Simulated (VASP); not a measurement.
# MnSe (Fm-3m) in VASP: a series of runs, part 2 of 2

VASP 6.6.1.

### 4 Single point, PBE+U, collinear spin, twin_end start

Input file INCAR:

```
SYSTEM = MnSe
PREC = Accurate
ENCUT = 520
EDIFF = 1E-6
ISMEAR = 0
SIGMA = 0.05
LREAL = .False.
LASPH = .True.
NELM = 150
ALGO = Fast
ISIF = 2
LWAVE = .False.
LCHARG = .False.
ISPIN = 2
MAGMOM = 5.02 0.09
LORBIT = 11
LMAXMIX = 4
LDAU = .True.
LDAUTYPE = 2
LDAUL = 2 -1
LDAUU = 4 0
LDAUJ = 0 0
LDAUPRINT = 1
GGA = PE
NBANDS = 20
```

Input file KPOINTS:

```
regular mesh
0
Gamma
  6 6 6
  0 0 0
```

Input file POSCAR:

```
MnSe
1.0
    0.0000000000      2.7239995800      2.7239995800
    2.7239995800      0.0000000000      2.7239995800
    2.7239995800      2.7239995800      0.0000000000
Mn Se
1 1
Direct
    0.0000000000      0.0000000000      0.0000000000
    0.5000000000      0.5000000000      0.5000000000
```

Potentials or basis: VASP PAW PBE potentials, release 64 (Mn_pv, Se).

The run is started by

```sh
cat potpaw_PBE.64/Mn_pv/POTCAR potpaw_PBE.64/Se/POTCAR > POTCAR
mpirun -np 1 vasp_std > vasp.out
```

OUTCAR:

```text
SYSTEM = MnSe
   PREC = Accurate
   ENCUT = 520
   EDIFF = 1E-6
   ISMEAR = 0
   LREAL = .False.
   LASPH = .True.
   NELM = 150
   ISIF = 2
   ISPIN = 2
   LORBIT = 11
   GGA = PE

 ion  position               nearest neighbor table
   1  0.000  0.000  0.000-   2 2.72   2 2.72   2 2.72   2 2.72   2 2.72   2 2.72
   2  0.500  0.500  0.500-   1 2.72   1 2.72   1 2.72   1 2.72   1 2.72   1 2.72

  LATTYP: Found a face centered cubic cell.
 ALAT       =     5.4479991600

  Lattice vectors:

 A1 = (   0.0000000000,   2.7239995800,   2.7239995800)
 A2 = (   2.7239995800,   0.0000000000,   2.7239995800)
 A3 = (   2.7239995800,   2.7239995800,   0.0000000000)

[... 976 lines left out ...]

 VOLUME and BASIS-vectors are now :
 -----------------------------------------------------------------------------
  energy-cutoff  :      520.00
  volume of cell :       40.43
      direct lattice vectors                 reciprocal lattice vectors
     0.000000000  2.723999580  2.723999580    -0.183553626  0.183553626  0.183553626
     2.723999580  0.000000000  2.723999580     0.183553626 -0.183553626  0.183553626
     2.723999580  2.723999580  0.000000000     0.183553626  0.183553626 -0.183553626

 POSITION                                       TOTAL-FORCE (eV/Angst)
 -----------------------------------------------------------------------------------
      0.00000      0.00000      0.00000        -0.000000     -0.000000     -0.000000
      2.72400      2.72400      2.72400         0.000000      0.000000      0.000000
 -----------------------------------------------------------------------------------
    total drift:                               -0.000000      0.000000      0.000000

  FREE ENERGIE OF THE ION-ELECTRON SYSTEM (eV)
  ---------------------------------------------------
  free  energy   TOTEN  =       -12.0316846032 eV

  energy  without entropy=      -12.0316846009  energy(sigma->0) =      -12.03168460

 total charge

# of ion       s       p       d       tot
------------------------------------------
    1        0.223   6.163   4.883  11.269
    2        1.440   2.469   0.023   3.931
--------------------------------------------------
tot          1.663   8.632   4.905  15.200

 magnetization (x)

# of ion       s       p       d       tot
------------------------------------------
    1        0.052   0.040   4.504   4.596
    2        0.019   0.051   0.012   0.082
--------------------------------------------------
tot          0.071   0.091   4.516   4.678
```

OSZICAR:

```text
N       E                     dE             d eps       ncg     rms          rms(c)
DAV:   1     0.156422052961E+03    0.15642E+03   -0.10301E+04  1280   0.962E+02
DAV:   2    -0.415347556385E+01   -0.16058E+03   -0.15073E+03  1328   0.276E+02
DAV:   3    -0.116173163193E+02   -0.74638E+01   -0.74095E+01  1488   0.652E+01
DAV:   4    -0.116940258741E+02   -0.76710E-01   -0.76666E-01  1448   0.678E+00
DAV:   5    -0.116950452693E+02   -0.10194E-02   -0.10194E-02  1436   0.784E-01    0.918E+00
RMM:   6    -0.116621945328E+02    0.32851E-01   -0.26915E+00  1463   0.106E+01    0.914E+00
RMM:   7    -0.119256561356E+02   -0.26346E+00   -0.25923E-01  1352   0.374E+00    0.565E+00
RMM:   8    -0.120129783376E+02   -0.87322E-01   -0.99265E-02  1391   0.263E+00    0.257E+00
RMM:   9    -0.120262021490E+02   -0.13224E-01   -0.11293E-02  1485   0.946E-01    0.471E-01
RMM:  10    -0.120312306948E+02   -0.50285E-02   -0.25356E-03  1477   0.379E-01    0.234E-01
RMM:  11    -0.120314397918E+02   -0.20910E-03   -0.54797E-04  1466   0.199E-01    0.869E-02
RMM:  12    -0.120316613033E+02   -0.22151E-03   -0.89360E-05  1539   0.931E-02    0.569E-02
RMM:  13    -0.120316728256E+02   -0.11522E-04   -0.22643E-05  1468   0.430E-02    0.152E-02
RMM:  14    -0.120316841981E+02   -0.11373E-04   -0.92316E-06  1497   0.261E-02    0.450E-03
RMM:  15    -0.120316846032E+02   -0.40511E-06   -0.11579E-06  1167   0.102E-02
   1 F= -.12031685E+02 E0= -.12031685E+02  d E =-.225661E-08  mag=     5.0000
```

stdout:

```text
POSCAR found type information on POSCAR MnSe
 POSCAR found :  2 types and       2 ions
 scaLAPACK will be used
 LDA part: xc-table for (Slater+PW92), standard interpolation
 POSCAR, INCAR and KPOINTS ok, starting setup
 FFT: planning ... GRIDC
 FFT: planning ... GRID_SOFT
 FFT: planning ... GRID
 WAVECAR not read
 entering main loop
```

Run time: 18 s. Hardware: 1 thread of AMD EPYC 9R45 (Zen 5), shared host; peak memory 0.16 GiB.

What came out:

```
Free energy                                           : -12.0317 eV
Pressure                                              : 4.3 GPa
Band gap on the k mesh                                : 0.35 eV, indirect (least direct gap 2.19 eV)
Net moment                                            : 5.00 μB per cell
Site moments                                          : Mn +4.60; Se +0.08 μB
Valence electrons inside the program's atomic spheres : Mn 11.27; Se 3.93
```

Levels at points of the mesh, in eV from the valence-band top:
Spin up:
| k point | band 8 | band 9 | band 10 | band 11 | band 12 | band 13 | band 14 | band 15 | band 16 | band 17 |
| --- | --- | --- | --- | --- | --- | --- | --- | --- | --- | --- |
| (0.00, 0.00, 0.00) | -5.13 | -5.13 | -1.10 | -1.10 | -1.10 | 1.25 | 8.15 | 8.15 | 8.15 | 9.70 |
| (0.50, 0.00, 0.00) | -4.84 | -4.84 | -4.19 | 0.00 | 0.00 | 2.71 | 5.12 | 5.12 | 7.91 | 11.33 |
| (0.50, 0.50, 0.00) | -4.75 | -4.75 | -4.35 | -2.88 | -2.88 | 0.35 | 4.79 | 10.64 | 11.35 | 11.35 |
Spin down:
| k point | band 4 | band 5 | band 6 | band 7 | band 8 | band 9 | band 10 | band 11 |
| --- | --- | --- | --- | --- | --- | --- | --- | --- |
| (0.00, 0.00, 0.00) | -13.91 | -0.94 | -0.94 | -0.94 | 1.89 | 1.89 | 1.90 | 1.90 |
| (0.50, 0.00, 0.00) | -12.79 | -5.80 | -2.35 | -2.35 | 2.96 | 2.96 | 3.03 | 3.26 |
| (0.50, 0.50, 0.00) | -12.58 | -5.04 | -2.61 | -2.61 | 0.56 | 1.85 | 2.34 | 3.22 |

Eigenvalues of the final occupation matrices:
```
    site  spin  trace               eigenvalues
site 1 d     1   4.71  0.93 0.93 0.93 0.95 0.95
site 1 d     2   0.19  0.01 0.01 0.01 0.08 0.08
```

Caveat: a cell with one magnetic atom can't hold antiferromagnetic order, which such compounds often take.
